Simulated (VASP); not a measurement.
# CaHCl (P4/nmm) in VASP: further runs

One crystal, CaHCl, is run at these levels: LDA, r2SCAN; tasks: band structure, G0W0 quasiparticle levels.

Everything below comes from runs of VASP 6.6.1. Logs are shortened: lines on timing, memory, paths and dates and some standing lists are left out, and cuts for length are marked.

### 1 The structure

It takes space group P4/nmm (No. 129, tetragonal). The conventional cell has a = 3.851 Å, b = 3.851 Å, c = 6.861 Å, α = 90.00°, β = 90.00°, γ = 90.00°. Around Ca (site symmetry 4mm) lie 4 H at 2.17 Å. Around Cl (site symmetry 4mm) lie 4 H at 2.84 Å and 5 Ca at 2.93 to 3.09 Å. H (site symmetry -4m2) has 4 Ca at 2.17 Å as nearest neighbours.

### 2 Band structure, LDA

The input, INCAR:

```
SYSTEM = CaHCl
  PREC = Accurate
  ENCUT = 520
  EDIFF = 1E-7
  ISMEAR = 0
  SIGMA = 0.02
  LREAL = .False.
  LASPH = .True.
  NELM = 100
  ALGO = Fast
  ISIF = 2
  LWAVE = .False.
  LCHARG = .False.
  KPAR = 2
```

The input, KPOINTS:

```
Automatic mesh
0
Gamma
  8 8 4
  0 0 0
```

The input, POSCAR:

```
CaHCl
1.0
    3.8510000000      0.0000000000      0.0000000000
    0.0000000000      3.8510000000      0.0000000000
    0.0000000000      0.0000000000      6.8610000000
Ca Cl H
2 2 2
Direct
    0.5000000000      0.0000000000      0.8540000000
    0.0000000000      0.5000000000      0.1460000000
    0.5000000000      0.0000000000      0.3050000000
    0.0000000000      0.5000000000      0.6950000000
    0.5000000000      0.5000000000      0.0000000000
    0.0000000000      0.0000000000      0.0000000000
```

The input, KPOINTS_OPT:

```
path GXMGZRAZ,XR,MA
15
line-mode
reciprocal
 0.0000000000  0.0000000000  0.0000000000  G
 0.0000000000  0.5000000000  0.0000000000  X

 0.0000000000  0.5000000000  0.0000000000  X
 0.5000000000  0.5000000000  0.0000000000  M

 0.5000000000  0.5000000000  0.0000000000  M
 0.0000000000  0.0000000000  0.0000000000  G

 0.0000000000  0.0000000000  0.0000000000  G
 0.0000000000  0.0000000000  0.5000000000  Z

 0.0000000000  0.0000000000  0.5000000000  Z
 0.0000000000  0.5000000000  0.5000000000  R

 0.0000000000  0.5000000000  0.5000000000  R
 0.5000000000  0.5000000000  0.5000000000  A

 0.5000000000  0.5000000000  0.5000000000  A
 0.0000000000  0.0000000000  0.5000000000  Z

 0.0000000000  0.5000000000  0.0000000000  X
 0.0000000000  0.5000000000  0.5000000000  R

 0.5000000000  0.5000000000  0.0000000000  M
 0.5000000000  0.5000000000  0.5000000000  A
```

Potentials or basis: VASP PAW LDA potentials, release 64 (Ca_sv, Cl, H).

The run is started by

```
> cat potpaw_LDA.64/Ca_sv/POTCAR potpaw_LDA.64/Cl/POTCAR potpaw_LDA.64/H/POTCAR > POTCAR
> mpirun -np 2 vasp_std > vasp.out
```

OUTCAR:

```text
SYSTEM = CaHCl
   PREC = Accurate
   ENCUT = 520
   EDIFF = 1E-7
   ISMEAR = 0
   LREAL = .False.
   LASPH = .True.
   NELM = 100
   ISIF = 2

 ion  position               nearest neighbor table
   1  0.500  0.000  0.854-
   2  0.000  0.500  0.146-
   3  0.500  0.000  0.305-
   4  0.000  0.500  0.695-
   5  0.500  0.500  0.000-
   6  0.000  0.000  0.000-

  LATTYP: Found a simple tetragonal cell.
 ALAT       =     3.8510000000
 C/A-ratio  =     1.7816151649

  Lattice vectors:

 A1 = (   3.8510000000,   0.0000000000,   0.0000000000)
 A2 = (   0.0000000000,   3.8510000000,   0.0000000000)
 A3 = (   0.0000000000,   0.0000000000,   6.8610000000)

Analysis of symmetry for initial positions (statically):
=====================================================================
 Subroutine PRICEL returns:
 Original cell was already a primitive cell.

 Routine SETGRP: Setting up the symmetry group for a
 simple tetragonal supercell.

 Subroutine GETGRP returns: Found 16 space group operations
 (whereof  8 operations were pure point group operations)
 out of a pool of 16 trial point group operations.

The static configuration has the point symmetry D_2d.
 The point group associated with its full space group is D_4h.

Analysis of symmetry for dynamics (positions and initial velocities):
=====================================================================
 Subroutine PRICEL returns:
 Original cell was already a primitive cell.

 Routine SETGRP: Setting up the symmetry group for a
 simple tetragonal supercell.

 Subroutine GETGRP returns: Found 16 space group operations
 (whereof  8 operations were pure point group operations)
 out of a pool of 16 trial point group operations.

The dynamic configuration has the point symmetry D_2d.
 The point group associated with its full space group is D_4h.

 Subroutine INISYM returns: Found 16 space group operations
 (whereof  8 operations are pure point group operations),
 and found     1 'primitive' translations

----------------------------------------------------------------------------------------

                                     Primitive cell

  volume of cell :     101.7500

  direct lattice vectors                    reciprocal lattice vectors
     3.851000000  0.000000000  0.000000000     0.259672812  0.000000000  0.000000000
     0.000000000  3.851000000  0.000000000     0.000000000  0.259672812  0.000000000
     0.000000000  0.000000000  6.861000000     0.000000000  0.000000000  0.145751348

  length of vectors
     3.851000000  3.851000000  6.861000000     0.259672812  0.259672812  0.145751348

  position of ions in fractional coordinates (direct lattice)
     0.500000000  0.000000000  0.854000000
     0.000000000  0.500000000  0.146000000
     0.500000000  0.000000000  0.305000000
     0.000000000  0.500000000  0.695000000
     0.500000000  0.500000000  0.000000000
     0.000000000  0.000000000  0.000000000

  ion indices of the primitive-cell ions
   primitive index   ion index
                 1           1
                 2           2
                 3           3
                 4           4
                 5           5
                 6           6

----------------------------------------------------------------------------------------

 KPOINTS: Automatic mesh

Automatic generation of k-mesh.
 Grid dimensions read from file:
 generate k-points for:    8    8    4

 Generating k-lattice:

  Cartesian coordinates                     Fractional coordinates (reciprocal lattice)
     0.032459102  0.000000000  0.000000000     0.125000000  0.000000000  0.000000000
     0.000000000  0.032459102  0.000000000     0.000000000  0.125000000  0.000000000
     0.000000000  0.000000000  0.036437837     0.000000000  0.000000000  0.250000000

  Length of vectors
     0.032459102  0.032459102  0.036437837

  Shift w.r.t. Gamma in fractional coordinates (k-lattice)
     0.000000000  0.000000000  0.000000000

 Subroutine IBZKPT returns following result:
 ===========================================

 Found     45 irreducible k-points:

 Following reciprocal coordinates:
            Coordinates               Weight
  0.000000  0.000000  0.000000      1.000000
  0.125000  0.000000  0.000000      4.000000
  0.250000  0.000000  0.000000      4.000000
  0.375000  0.000000  0.000000      4.000000
  0.500000  0.000000  0.000000      2.000000
  0.125000  0.125000  0.000000      4.000000
[... 16 lines left out ...]
  0.375000  0.125000  0.250000     16.000000
  0.500000  0.125000  0.250000      8.000000
 [... further k-points ...]
   k-points           NKPTS =     45   k-points in BZ     NKDIM =     45   number of bands    NBANDS=     22
   number of dos      NEDOS =    301   number of ions     NIONS =      6
   total plane-waves  NPLWV =  48600
   dimension x,y,z NGX =    30 NGY =   30 NGZ =   54
   dimension x,y,z NGXF=    60 NGYF=   60 NGZF=  108
   ions per type =               2   2   2
   NGX,Y,Z   is equivalent  to a cutoff of  12.95, 12.95, 13.08 a.u.
   NGXF,Y,Z  is equivalent  to a cutoff of  25.90, 25.90, 26.17 a.u.
 SYSTEM =  CaHCl
   PREC   = accura    normal or accurate (medium, high low for compatibility)
   ISTART =      0    job   : 0-new  1-cont  2-samecut
   ICHARG =      2    charge: 1-file 2-atom 10-const
   ISPIN  =      1    spin polarized calculation?
   LNONCOLLINEAR =      F non collinear calculations
   LSORBIT =      F    spin-orbit coupling
   LASPH  =      T    aspherical Exc in radial PAW
   ENCUT  =  520.0 eV  38.22 Ry    6.18 a.u.   7.16  7.16 12.76*2*pi/ulx,y,z
   NELM   =    100;   NELMIN=  2; NELMDL= -5     # of ELM steps
   EDIFF  = 0.1E-06   stopping-criterion for ELM
   LREAL  =      F    real-space projection
   EDIFFG = 0.1E-05   stopping-criterion for IOM
   NSW    =      0    number of steps for IOM
   IBRION =     -1    ionic relax: 0-MD 1-quasi-New 2-CG
   NFREE  =      0    steps in history (QN), initial steepest desc. (CG)
   ISIF   =      2    stress and relaxation
   ISYM   =      2    0-nonsym 1-usesym 2-fastsym
   POTIM  = 0.5000    time-step for ionic-motion
   TEBEG  =    0.0;   TEEND  =   0.0 temperature during run
   PSTRESS=    0.0 pullay stress
   NELECT =      36.0000    total number of electrons
   NUPDOWN=      -1.0000    fix difference up-down
   EMIN   =  10.00;   EMAX   =-10.00  energy-range for DOS
   EFERMI =   0.00;   METHOD = LEGACY
   ISMEAR =     0;   SIGMA  =   0.02  broadening in eV -4-tet -1-fermi 0-gaus
   EFERMI_NEDOS =   21; number of points for ismear=-14 and -15
   IALGO  =     68    algorithm
   IMIX   =      4    mixing-type and parameters
     AMIX     =   0.40;   BMIX     =  1.00
     AMIX_MAG =   1.60;   BMIX_MAG =  1.00
  volume/ion in A,a.u.               =      16.96       114.44
  Fermi-wavevector in a.u.,A,eV,Ry     =   1.157882  2.188079 18.241194  1.340690
  Thomas-Fermi vector in A             =   2.294489
   LORBIT       =      0    0 simple, 1 ext, 2 COOP (PROOUT), +10 PAW based schemes
   GGA     = CA    functional components
   LHFCALC =     F    Hartree Fock is set to
   AEXX    =    0.0000 exact exchange contribution
   IVDW    =     0    specifies the selected vdW correction
   LEPSILON=     F    determine dielectric tensor
   LRPA    =     F    only Hartree local field effects (RPA)
 non-spin polarized calculation
 RMM-DIIS sequential band-by-band and
 Gauss-broadening in eV      SIGMA  =   0.02
  energy-cutoff  :      520.00
  volume of cell :      101.75
 maximum number of plane-waves:      2776
 NGX is ok and might be reduce to    30
   NGX = 15   NGY = 15   NGZ = 25

 number of electron      36.0000015 magnetization

 Free energy of the ion-electron system (eV)
  ---------------------------------------------------
  ext. energy  EPLUGINS =         0.00000000
  ---------------------------------------------------
  free energy    TOTEN  =       -25.04961465 eV

  energy without entropy =      -25.04961465  energy(sigma->0) =      -25.04961465

 E-fermi :   1.7564     XC(G=0):  -9.5747

 val. band max:        1.5814696982   @ k =   0.0000   0.0000   0.5000
 cond. band min:       5.6516471067   @ k =   0.0000   0.0000   0.5000
 fundamental gap:      4.0701774085
 Fermi energy:         1.7564132257

 k-point     1 :       0.0000    0.0000    0.0000
  band No.  band energies     occupation
      1     -36.8110      2.00000
      2     -36.7406      2.00000
      3     -18.2888      2.00000
      4     -18.1515      2.00000
      5     -18.1515      2.00000
      6     -18.0938      2.00000
[... 14 lines left out ...]
     21       6.3221      0.00000
     22       6.4359      0.00000

 k-point     2 :       0.1250    0.0000    0.0000
  band No.  band energies     occupation
      1     -36.8071      2.00000
      2     -36.7420      2.00000
      3     -18.2895      2.00000
      4     -18.2035      2.00000
      5     -18.1431      2.00000
      6     -18.0631      2.00000
[... 14 lines left out ...]
     21       6.1950      0.00000
     22       6.4690      0.00000

 k-point     3 :       0.2500    0.0000    0.0000
  band No.  band energies     occupation
      1     -36.7966      2.00000
      2     -36.7467      2.00000
      3     -18.3010      2.00000
      4     -18.2801      2.00000
      5     -18.1201      2.00000
      6     -18.0408      2.00000
[... 14 lines left out ...]
     21       6.1359      0.00000
     22       6.4412      0.00000
[... 476 lines left out ...]
 k-point    23 :       0.3750    0.1250    0.2500
  band No.  band energies     occupation
      1     -36.7800      2.00000
      2     -36.7551      2.00000
      3     -18.3301      2.00000
      4     -18.3274      2.00000
      5     -18.1258      2.00000
      6     -18.0742      2.00000
[... 14 lines left out ...]
     21       6.6156      0.00000
     22       6.9142      0.00000

 k-point    24 :       0.5000    0.1250    0.2500
  band No.  band energies     occupation
      1     -36.7663      2.00000
      2     -36.7663      2.00000
      3     -18.3481      2.00000
      4     -18.3481      2.00000
      5     -18.0919      2.00000
      6     -18.0919      2.00000
[... 14 lines left out ...]
     21       6.8700      0.00000
     22       6.8707      0.00000

 [... further k-points ...]

------------------------ aborting loop because EDIFF is reached ----------------------------------------

  FORCE on cell =-STRESS in cart. coord.  units (eV):
  Direction    XX          YY          ZZ          XY          YZ          ZX
  --------------------------------------------------------------------------------------
  -------------------------------------------------------------------------------------
  Total       -1.0223634     -1.0223634      0.9964628      0.0000000      0.0000000      0.0000000
  in kB      -16.0983513    -16.0983513     15.6905153      0.0000000      0.0000000      0.0000000
  external PRESSURE =      -5.5020624 kB  Pullay stress =       0.0000000 kB

 VOLUME and BASIS-vectors are now :
 -----------------------------------------------------------------------------
  energy-cutoff  :      520.00
  volume of cell :      101.75
      direct lattice vectors                 reciprocal lattice vectors
     3.851000000  0.000000000  0.000000000     0.259672812  0.000000000  0.000000000
     0.000000000  3.851000000  0.000000000     0.000000000  0.259672812  0.000000000
     0.000000000  0.000000000  6.861000000     0.000000000  0.000000000  0.145751348

 POSITION                                       TOTAL-FORCE (eV/Angst)
 -----------------------------------------------------------------------------------
      1.92550      0.00000      5.85929        -0.000000      0.000000     -1.079666
      0.00000      1.92550      1.00171         0.000000      0.000000      1.079666
      1.92550      0.00000      2.09260         0.000000      0.000000      0.188524
      0.00000      1.92550      4.76840        -0.000000      0.000000     -0.188524
      1.92550      1.92550      0.00000        -0.000000     -0.000000     -0.000000
      0.00000      0.00000      0.00000        -0.000000      0.000000     -0.000000
 -----------------------------------------------------------------------------------
    total drift:                                0.000000      0.000000     -0.000000

  FREE ENERGIE OF THE ION-ELECTRON SYSTEM (eV)
  ---------------------------------------------------
  free  energy   TOTEN  =       -25.0496146469 eV

  energy  without entropy=      -25.0496146469  energy(sigma->0) =      -25.04961465
```

It took 1.9 min on 2 MPI ranks of AMD EPYC 9R45 (Zen 5), shared host; peak memory 0.27 GiB.

What came out:

```yaml
Free_energy: -25.0496 eV
Pressure: -0.6 GPa
Largest_force: 1.080 eV/Å
Band_gap_on_the_k_mesh: 4.07 eV, direct
Band_gap_along_the_path: 4.07 eV, direct
```

Forces in eV/Å, atoms in the order of the input:
```
Ca   0.000  0.000 -1.080
Ca   0.000  0.000  1.080
Cl   0.000  0.000  0.189
Cl   0.000  0.000 -0.189
H    0.000  0.000  0.000
H    0.000  0.000  0.000
```

Stress tensor (GPa, compression positive):
```
-1.61  0.00  0.00
 0.00 -1.61  0.00
 0.00  0.00  1.57
```

Levels at the corners of the path, in eV from the valence-band top:
```tsv
point	band 15	band 16	band 17	band 18	band 19	band 20	band 21	band 22
Γ	-1.76	-1.76	-1.39	-0.98	4.25	4.74	4.74	4.84
X	-2.01	-2.01	-0.38	-0.38	4.74	4.74	4.87	4.87
X	-2.01	-2.01	-0.38	-0.38	4.74	4.74	4.87	4.87
M	-2.37	-2.37	-1.22	-1.22	4.24	4.24	6.45	6.45
M	-2.37	-2.37	-1.22	-1.22	4.24	4.24	6.45	6.45
Γ	-1.76	-1.76	-1.39	-0.98	4.25	4.74	4.74	4.84
Γ	-1.76	-1.76	-1.39	-0.98	4.25	4.74	4.74	4.84
Z	-1.70	-1.70	-1.38	0.00	4.07	4.43	4.80	4.80
Z	-1.70	-1.70	-1.38	0.00	4.07	4.43	4.80	4.80
R	-2.02	-2.02	-0.88	-0.88	5.05	5.05	5.29	5.29
R	-2.02	-2.02	-0.88	-0.88	5.05	5.05	5.29	5.29
A	-2.49	-2.49	-1.02	-1.02	5.19	5.19	6.21	6.21
A	-2.49	-2.49	-1.02	-1.02	5.19	5.19	6.21	6.21
Z	-1.70	-1.70	-1.38	0.00	4.07	4.43	4.80	4.80
X	-2.01	-2.01	-0.38	-0.38	4.74	4.74	4.87	4.87
R	-2.02	-2.02	-0.88	-0.88	5.05	5.05	5.29	5.29
M	-2.37	-2.37	-1.22	-1.22	4.24	4.24	6.45	6.45
A	-2.49	-2.49	-1.02	-1.02	5.19	5.19	6.21	6.21
```

Caveat: forces of over 1 eV/Å show positions far from the minimum, so gaps and moduli don't describe the material at rest.

### 3 Band structure, r2SCAN

Changes to INCAR since step 2:

```diff
@@ -9,3 +9,3 @@
   NELM = 100
-  ALGO = Fast
+  ALGO = Normal
   ISIF = 2
@@ -13,2 +13,4 @@
   LCHARG = .False.
+  METAGGA = R2SCAN
+  LMIXTAU = .True.
   KPAR = 2
```

KPOINTS is that of step 2.

POSCAR is that of step 2.

KPOINTS_OPT is that of step 2.

Potentials or basis: VASP PAW PBE potentials, release 64 (Ca_sv, Cl, H).

The run is started by

```
> cat potpaw_PBE.64/Ca_sv/POTCAR potpaw_PBE.64/Cl/POTCAR potpaw_PBE.64/H/POTCAR > POTCAR
> mpirun -np 2 vasp_std > vasp.out
```

It took 5.9 min on 2 MPI ranks of AMD EPYC 9R45 (Zen 5), shared host; peak memory 0.28 GiB.

It converged, with:

```
Free energy             : -42.9119 eV
Pressure                : 3.5 GPa
Largest force           : 1.248 eV/Å
Band gap on the k mesh  : 4.88 eV, direct
Band gap along the path : 4.88 eV, direct
```

Forces on the atoms (eV/Å):
```
Ca   0.000  0.000 -1.248
Ca   0.000  0.000  1.248
Cl   0.000  0.000  0.476
Cl   0.000  0.000 -0.476
H    0.000  0.000  0.000
H    0.000  0.000  0.000
```

Stress tensor (GPa, compression positive):
```
2.57 0.00 0.00
0.00 2.57 0.00
0.00 0.00 5.23
```

Levels at the corners of the path, in eV from the valence-band top:
```csv
point,band 14,band 15,band 16,band 17,band 18,band 19,band 20,band 21,band 22
Γ,-2.06,-1.78,-1.78,-1.38,-0.88,5.07,5.54,5.54,5.68
X,-2.78,-2.02,-2.02,-0.40,-0.40,5.61,5.61,5.68,5.68
X,-2.78,-2.02,-2.02,-0.40,-0.40,5.61,5.61,5.68,5.68
M,-2.68,-2.34,-2.34,-1.21,-1.21,5.18,5.18,7.29,7.30
M,-2.68,-2.34,-2.34,-1.21,-1.21,5.18,5.18,7.29,7.29
Γ,-2.06,-1.78,-1.78,-1.38,-0.88,5.07,5.54,5.54,5.68
Γ,-2.06,-1.78,-1.78,-1.38,-0.88,5.07,5.54,5.54,5.68
Z,-2.11,-1.73,-1.73,-1.38,0.00,4.88,5.54,5.60,5.60
Z,-2.11,-1.73,-1.73,-1.38,0.00,4.88,5.54,5.60,5.60
R,-2.20,-2.02,-2.02,-0.87,-0.87,5.85,5.85,6.16,6.16
R,-2.20,-2.02,-2.02,-0.87,-0.87,5.85,5.85,6.16,6.16
A,-2.96,-2.44,-2.44,-1.02,-1.02,6.09,6.09,7.16,7.16
A,-2.96,-2.44,-2.44,-1.02,-1.02,6.09,6.09,7.16,7.16
Z,-2.11,-1.73,-1.73,-1.38,0.00,4.88,5.54,5.60,5.60
X,-2.78,-2.02,-2.02,-0.40,-0.40,5.61,5.61,5.68,5.68
R,-2.20,-2.02,-2.02,-0.87,-0.87,5.85,5.85,6.16,6.16
M,-2.68,-2.34,-2.34,-1.21,-1.21,5.18,5.18,7.29,7.30
A,-2.96,-2.44,-2.44,-1.02,-1.02,6.09,6.09,7.15,7.15
```

Caveat: the PAW data sets were made with another functional, which shifts forces and pressure a little.

[end of part 1 of 2]
